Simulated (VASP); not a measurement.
# TiRh (P4/mmm) in VASP: further runs

Runs on TiRh. Level: r2SCAN. Tasks: single point.

Everything below comes from runs of VASP 6.6.1. Logs are shortened: lines on timing, memory, paths and dates and some standing lists are left out, and cuts for length are marked.

### 1 The cell of the first run

Symmetry: P4/mmm, No. 123, tetragonal system. The conventional cell has a = 2.913 Å, b = 2.913 Å, c = 3.518 Å, α = 90.00°, β = 90.00°, γ = 90.00°. Ti (site symmetry 4/mmm) has 8 Rh at 2.71 Å and 6 Ti at 2.91 to 3.52 Å within 3.6 Å. Rh (site symmetry 4/mmm) has 8 Ti at 2.71 Å and 6 Rh at 2.91 to 3.52 Å within 3.6 Å.

### 2 Single point, r2SCAN (strain -0.025 along x and y, +0.050 along z)

Contents of POSCAR:

```
TiRh
1.0
    2.9133000000      0.0000000000      0.0000000000
    0.0000000000      2.9133000000      0.0000000000
    0.0000000000      0.0000000000      3.5175000000
Ti Rh
1 1
Direct
    0.5000000000      0.5000000000      0.5000000000
    0.0000000000      0.0000000000      0.0000000000
```

Contents of INCAR.step1:

```
ALGO     = Normal         # electronic algorithm
EDIFF    = 1E-4           # SCF threshold, eV
ENCUT    = 520            # plane-wave cutoff, eV
GGA      = PE             # functional
ISMEAR   = 0              # smearing method
LASPH    = T              # aspherical terms in the spheres
LCHARG   = F              # write CHGCAR
LREAL    = F              # projectors in reciprocal space
LWAVE    = T              # write WAVECAR
NBANDS   = 20             # bands
NELM     = 100            # most SCF steps
PREC     = Accurate       # precision mode
SIGMA    = 0.15           # smearing width, eV
```

Contents of INCAR.step2:

```
ALGO     = Normal         # electronic algorithm
EDIFF    = 1E-7           # SCF threshold, eV
ENCUT    = 520            # plane-wave cutoff, eV
ISIF     = 2              # what is computed and relaxed
ISMEAR   = 0              # smearing method
ISTART   = 1            
LASPH    = T              # aspherical terms in the spheres
LCHARG   = F              # write CHGCAR
LMIXTAU  = T            
LREAL    = F              # projectors in reciprocal space
LWAVE    = F              # write WAVECAR
METAGGA  = R2SCAN         # meta-GGA
NBANDS   = 20             # bands
NELM     = 100            # most SCF steps
PREC     = Accurate       # precision mode
SIGMA    = 0.15           # smearing width, eV
```

Contents of KPOINTS:

```
k-points
0
Gamma
  16 16 14
```

Potentials or basis: VASP PAW PBE potentials, release 64 (Ti_sv, Rh_pv).

Launch:

```bash
cat potpaw_PBE.64/Ti_sv/POTCAR potpaw_PBE.64/Rh_pv/POTCAR > POTCAR
cp INCAR.step1 INCAR
mpirun -np 1 vasp_std > vasp.out
cp INCAR.step2 INCAR
mpirun -np 1 vasp_std > vasp.out
```

OUTCAR:

```text
EDIFF = 1E-7
   ENCUT = 520
   ISIF = 2
   ISMEAR = 0
   ISTART = 1
   LASPH = T
   LREAL = F
   METAGGA = R2SCAN
   NELM = 100
   PREC = Accurate

 ion  position               nearest neighbor table
   1  0.500  0.500  0.500-   2 2.71   2 2.71   2 2.71   2 2.71   2 2.71   2 2.71   2 2.71   2 2.71

   2  0.000  0.000  0.000-   1 2.71   1 2.71   1 2.71   1 2.71   1 2.71   1 2.71   1 2.71   1 2.71

  LATTYP: Found a simple tetragonal cell.
 ALAT       =     2.9133000000
 C/A-ratio  =     1.2073936773

  Lattice vectors:

 A1 = (   2.9133000000,   0.0000000000,   0.0000000000)
 A2 = (   0.0000000000,   2.9133000000,   0.0000000000)
 A3 = (   0.0000000000,   0.0000000000,   3.5175000000)

Analysis of symmetry for initial positions (statically):
=====================================================================
 Subroutine PRICEL returns:
 Original cell was already a primitive cell.

 Routine SETGRP: Setting up the symmetry group for a
 simple tetragonal supercell.

 Subroutine GETGRP returns: Found 16 space group operations
 (whereof 16 operations were pure point group operations)
 out of a pool of 16 trial point group operations.

The static configuration has the point symmetry D_4h.

Analysis of symmetry for dynamics (positions and initial velocities):
=====================================================================
 Subroutine PRICEL returns:
 Original cell was already a primitive cell.

 Routine SETGRP: Setting up the symmetry group for a
 simple tetragonal supercell.

 Subroutine GETGRP returns: Found 16 space group operations
 (whereof 16 operations were pure point group operations)
 out of a pool of 16 trial point group operations.

The dynamic configuration has the point symmetry D_4h.

 Subroutine INISYM returns: Found 16 space group operations
 (whereof 16 operations are pure point group operations),
 and found     1 'primitive' translations

----------------------------------------------------------------------------------------

                                     Primitive cell

  volume of cell :      29.8541

  direct lattice vectors                    reciprocal lattice vectors
     2.913300000  0.000000000  0.000000000     0.343253355  0.000000000  0.000000000
[... 74 lines left out ...]
   NGX,Y,Z   is equivalent  to a cutoff of  13.70, 13.70, 13.23 a.u.
   NGXF,Y,Z  is equivalent  to a cutoff of  27.39, 27.39, 26.47 a.u.
 SYSTEM =  unknown system
   PREC   = accura    normal or accurate (medium, high low for compatibility)
   ISTART =      1    job   : 0-new  1-cont  2-samecut
   ICHARG =      0    charge: 1-file 2-atom 10-const
   ISPIN  =      1    spin polarized calculation?
   LNONCOLLINEAR =      F non collinear calculations
   LSORBIT =      F    spin-orbit coupling
   LASPH  =      T    aspherical Exc in radial PAW
   ENCUT  =  520.0 eV  38.22 Ry    6.18 a.u.   5.42  5.42  6.54*2*pi/ulx,y,z
   NELM   =    100;   NELMIN=  2; NELMDL=  0     # of ELM steps
   EDIFF  = 0.1E-06   stopping-criterion for ELM
   LREAL  =      F    real-space projection
   EDIFFG = 0.1E-05   stopping-criterion for IOM
   NSW    =      0    number of steps for IOM
   IBRION =     -1    ionic relax: 0-MD 1-quasi-New 2-CG
   NFREE  =      0    steps in history (QN), initial steepest desc. (CG)
   ISIF   =      2    stress and relaxation
   ISYM   =      2    0-nonsym 1-usesym 2-fastsym
   POTIM  = 0.5000    time-step for ionic-motion
   TEBEG  =    0.0;   TEEND  =   0.0 temperature during run
   PSTRESS=    0.0 pullay stress
   NELECT =      27.0000    total number of electrons
   NUPDOWN=      -1.0000    fix difference up-down
   EMIN   =  10.00;   EMAX   =-10.00  energy-range for DOS
   EFERMI =   0.00;   METHOD = LEGACY
   ISMEAR =     0;   SIGMA  =   0.15  broadening in eV -4-tet -1-fermi 0-gaus
   EFERMI_NEDOS =   21; number of points for ismear=-14 and -15
   IALGO  =     38    algorithm
   IMIX   =      4    mixing-type and parameters
     AMIX     =   0.40;   BMIX     =  1.00
     AMIX_MAG =   1.60;   BMIX_MAG =  1.00
  volume/ion in A,a.u.               =      14.93       100.73
  Fermi-wavevector in a.u.,A,eV,Ry     =   1.583171  2.991760 34.102069  2.506431
  Thomas-Fermi vector in A             =   2.682983
   LORBIT       =      0    0 simple, 1 ext, 2 COOP (PROOUT), +10 PAW based schemes
   METAGGA = R2SCAN    functional components
   LHFCALC =     F    Hartree Fock is set to
   AEXX    =    0.0000 exact exchange contribution
   IVDW    =     0    specifies the selected vdW correction
   LEPSILON=     F    determine dielectric tensor
   LRPA    =     F    only Hartree local field effects (RPA)
 non-spin polarized calculation
 Gauss-broadening in eV      SIGMA  =   0.15
  energy-cutoff  :      520.00
  volume of cell :       29.85
 maximum number of plane-waves:       827
 NGX is ok and might be reduce to    24
   NGX = 11   NGY = 11   NGZ = 13

 number of electron      27.0000005 magnetization

 Free energy of the ion-electron system (eV)
  ---------------------------------------------------
  ext. energy  EPLUGINS =         0.00000000
  ---------------------------------------------------
  free energy    TOTEN  =       -38.68249575 eV

  energy without entropy =      -38.65901902  energy(sigma->0) =      -38.67075738

 E-fermi :  10.5671     XC(G=0): -13.9638

 val. band max:       10.5615405717   @ k =   0.3125   0.0000   0.1429
 cond. band min:      10.5713594966   @ k =   0.1250   0.1250   0.2857
 fundamental gap:      0.0098189249
 Fermi energy:        10.5671261965

 k-point     1 :       0.0000    0.0000    0.0000
  band No.  band energies     occupation
      1     -49.1972      2.00000
      2     -37.5322      2.00000
      3     -37.4396      2.00000
      4     -37.4396      2.00000
      5     -24.3411      2.00000
      6     -24.2018      2.00000
[... 541 lines left out ...]
     19      14.8893      0.00000
     20      24.9465      0.00000

 [... further k-points ...]
[... 5 lines left out ...]
  --------------------------------------------------------------------------------------
  -------------------------------------------------------------------------------------
  Total       -0.0367206     -0.0367206     -1.0635766      0.0000000      0.0000000      0.0000000
  in kB       -1.9706790     -1.9706790    -57.0787987      0.0000000      0.0000000      0.0000000
  external PRESSURE =     -20.3400522 kB  Pullay stress =       0.0000000 kB

 VOLUME and BASIS-vectors are now :
 -----------------------------------------------------------------------------
  energy-cutoff  :      520.00
  volume of cell :       29.85
      direct lattice vectors                 reciprocal lattice vectors
     2.913300000  0.000000000  0.000000000     0.343253355  0.000000000  0.000000000
     0.000000000  2.913300000  0.000000000     0.000000000  0.343253355  0.000000000
     0.000000000  0.000000000  3.517500000     0.000000000  0.000000000  0.284292822

 POSITION                                       TOTAL-FORCE (eV/Angst)
 -----------------------------------------------------------------------------------
      1.45665      1.45665      1.75875         0.000000      0.000000      0.000000
      0.00000      0.00000      0.00000         0.000000      0.000000      0.000000
 -----------------------------------------------------------------------------------
    total drift:                                0.000000      0.000000     -0.000000

  FREE ENERGIE OF THE ION-ELECTRON SYSTEM (eV)
  ---------------------------------------------------
  free  energy   TOTEN  =       -38.6824957487 eV

  energy  without entropy=      -38.6590190195  energy(sigma->0) =      -38.67075738
```

OUTCAR.step1:

```text
EDIFF = 1E-4
   ENCUT = 520
   GGA = PE
   ISMEAR = 0
   LASPH = T
[... 775 lines left out ...]
 -----------------------------------------------------------------------------------
      1.45665      1.45665      1.75875         0.000000      0.000000      0.000000
      0.00000      0.00000      0.00000         0.000000      0.000000      0.000000
 -----------------------------------------------------------------------------------
    total drift:                                0.000000      0.000000     -0.000000

  FREE ENERGIE OF THE ION-ELECTRON SYSTEM (eV)
  ---------------------------------------------------
  free  energy   TOTEN  =       -16.5695895577 eV

  energy  without entropy=      -16.5425875857  energy(sigma->0) =      -16.55608857
```

It took 7.8 min on 1 thread of Intel Xeon Platinum 8559C (Emerald Rapids), shared host; peak memory 0.33 GiB.

What came out:

```
Free energy            : -38.6825 eV
Pressure               : -2.0 GPa
Band gap on the k mesh : zero (an odd number of electrons rules out a gap without spin polarisation)
```

Caveat: the cell differs from its parent crystal (strain -0.025 along x and y, +0.050 along z); the PAW data sets were made with another functional, which shifts forces and pressure a little.

### 3 Single point, r2SCAN (strain +0.000 along x and y, +0.025 along z)

Contents of POSCAR:

```
TiRh
1.0
    2.9880000000      0.0000000000      0.0000000000
    0.0000000000      2.9880000000      0.0000000000
    0.0000000000      0.0000000000      3.4337500000
Ti Rh
1 1
Direct
    0.5000000000      0.5000000000      0.5000000000
    0.0000000000      0.0000000000      0.0000000000
```

Contents of INCAR.step1:

```
PREC     = Accurate       # precision mode
ENCUT    = 520            # plane-wave cutoff, eV
ISMEAR   = 0              # smearing method
SIGMA    = 0.15           # smearing width, eV
LREAL    = False          # projectors in reciprocal space
LASPH    = True           # aspherical terms in the spheres
NELM     = 80             # most SCF steps
NBANDS   = 20             # bands
GGA      = PE             # functional
ALGO     = Normal         # electronic algorithm
EDIFF    = 1E-4           # SCF threshold, eV
LWAVE    = True           # write WAVECAR
LCHARG   = False          # write CHGCAR
```

Contents of INCAR.step2:

```
PREC     = Accurate       # precision mode
ENCUT    = 520            # plane-wave cutoff, eV
EDIFF    = 1E-6           # SCF threshold, eV
ISMEAR   = 0              # smearing method
SIGMA    = 0.15           # smearing width, eV
LREAL    = False          # projectors in reciprocal space
LASPH    = True           # aspherical terms in the spheres
NELM     = 80             # most SCF steps
ALGO     = Normal         # electronic algorithm
ISIF     = 2              # what is computed and relaxed
LWAVE    = False          # write WAVECAR
LCHARG   = False          # write CHGCAR
METAGGA  = R2SCAN         # meta-GGA
LMIXTAU  = True         
NBANDS   = 20             # bands
ISTART   = 1
```

Contents of KPOINTS:

```
Automatic mesh
0
Gamma
  16 16 14
```

Potentials or basis: VASP PAW PBE potentials, release 64 (Ti_sv, Rh_pv).

Launch:

```bash
cat potpaw_PBE.64/Ti_sv/POTCAR potpaw_PBE.64/Rh_pv/POTCAR > POTCAR
cp INCAR.step1 INCAR
mpirun -np 1 vasp_std > vasp.out
cp INCAR.step2 INCAR
mpirun -np 1 vasp_std > vasp.out
```

OUTCAR:

```text
PREC = Accurate
   ENCUT = 520
   EDIFF = 1E-6
   ISMEAR = 0
   LREAL = False
   LASPH = True
   NELM = 80
   ISIF = 2
   METAGGA = R2SCAN
   ISTART = 1

 ion  position               nearest neighbor table
   1  0.500  0.500  0.500-   2 2.72   2 2.72   2 2.72   2 2.72   2 2.72   2 2.72   2 2.72   2 2.72

   2  0.000  0.000  0.000-   1 2.72   1 2.72   1 2.72   1 2.72   1 2.72   1 2.72   1 2.72   1 2.72

  LATTYP: Found a simple tetragonal cell.
 ALAT       =     2.9880000000
 C/A-ratio  =     1.1491800535

  Lattice vectors:

 A1 = (   2.9880000000,   0.0000000000,   0.0000000000)
 A2 = (   0.0000000000,   2.9880000000,   0.0000000000)
 A3 = (   0.0000000000,   0.0000000000,   3.4337500000)

Analysis of symmetry for initial positions (statically):
=====================================================================
 Subroutine PRICEL returns:
 Original cell was already a primitive cell.

 Routine SETGRP: Setting up the symmetry group for a
 simple tetragonal supercell.

 Subroutine GETGRP returns: Found 16 space group operations
[... 153 lines left out ...]
 NGX is ok and might be reduce to    24
   NGX = 11   NGY = 11   NGZ = 13

 number of electron      26.9999993 magnetization

 Free energy of the ion-electron system (eV)
  ---------------------------------------------------
  ext. energy  EPLUGINS =         0.00000000
  ---------------------------------------------------
  free energy    TOTEN  =       -38.67592407 eV

  energy without entropy =      -38.64803108  energy(sigma->0) =      -38.66197757

 E-fermi :  10.3267     XC(G=0): -13.7998

 val. band max:       10.3261720466   @ k =   0.3750   0.0000   0.0000
 cond. band min:      10.3312023283   @ k =   0.4375   0.1250   0.3571
 fundamental gap:      0.0050302817
 Fermi energy:        10.3266921800

 k-point     1 :       0.0000    0.0000    0.0000
  band No.  band energies     occupation
      1     -49.6172      2.00000
      2     -37.8281      2.00000
      3     -37.7945      2.00000
      4     -37.7945      2.00000
      5     -24.7541      2.00000
      6     -24.6510      2.00000
[... 541 lines left out ...]
     19      14.1737      0.00000
     20      24.7930      0.00000

 [... further k-points ...]
[... 5 lines left out ...]
  --------------------------------------------------------------------------------------
  -------------------------------------------------------------------------------------
  Total       -1.2912850     -1.2912850     -1.3196903      0.0000000      0.0000000      0.0000000
  in kB      -67.4843116    -67.4843116    -68.9688136      0.0000000      0.0000000      0.0000000
  external PRESSURE =     -67.9791456 kB  Pullay stress =       0.0000000 kB

 VOLUME and BASIS-vectors are now :
 -----------------------------------------------------------------------------
  energy-cutoff  :      520.00
  volume of cell :       30.66
      direct lattice vectors                 reciprocal lattice vectors
     2.988000000  0.000000000  0.000000000     0.334672021  0.000000000  0.000000000
     0.000000000  2.988000000  0.000000000     0.000000000  0.334672021  0.000000000
     0.000000000  0.000000000  3.433750000     0.000000000  0.000000000  0.291226793

 POSITION                                       TOTAL-FORCE (eV/Angst)
 -----------------------------------------------------------------------------------
      1.49400      1.49400      1.71687         0.000000      0.000000      0.000000
      0.00000      0.00000      0.00000         0.000000      0.000000      0.000000
 -----------------------------------------------------------------------------------
    total drift:                                0.000000      0.000000     -0.000000

  FREE ENERGIE OF THE ION-ELECTRON SYSTEM (eV)
  ---------------------------------------------------
  free  energy   TOTEN  =       -38.6759240670 eV

  energy  without entropy=      -38.6480310779  energy(sigma->0) =      -38.66197757
```

Wall time 5.3 min (1 thread of Intel Xeon Platinum 8559C (Emerald Rapids), shared host); peak memory 0.33 GiB.

What came out:

```
Free energy            : -38.6759 eV
Pressure               : -6.8 GPa
Band gap on the k mesh : zero (an odd number of electrons rules out a gap without spin polarisation)
```

Levels at points of the mesh, in eV from the Fermi level:
| k point | band 10 | band 11 | band 12 | band 13 | band 14 | band 15 | band 16 | band 17 |
| --- | --- | --- | --- | --- | --- | --- | --- | --- |
| (0.00, 0.00, 0.00) | -5.07 | -2.48 | -2.48 | -1.71 | 0.30 | 1.37 | 2.58 | 2.65 |
| (0.50, 0.00, 0.00) | -3.26 | -3.23 | -2.48 | -1.73 | -0.77 | -0.27 | 0.74 | 1.33 |
| (0.50, 0.50, 0.00) | -4.29 | -4.29 | -0.29 | 0.83 | 1.46 | 1.46 | 2.19 | 2.83 |
| (0.00, 0.00, 0.50) | -4.04 | -2.27 | -2.27 | -1.37 | -1.20 | -0.71 | 0.91 | 0.91 |
| (0.50, 0.00, 0.50) | -3.25 | -3.07 | -1.48 | 0.24 | 0.42 | 0.42 | 0.75 | 2.60 |
| (0.50, 0.50, 0.50) | -3.97 | -2.09 | -1.53 | -1.53 | -1.07 | -0.27 | 2.34 | 2.96 |

Caveat: the cell differs from its parent crystal (strain +0.000 along x and y, +0.025 along z); the cell stands under tension; the PAW data sets were made with another functional, which shifts forces and pressure a little.

[end of part 1 of 2]
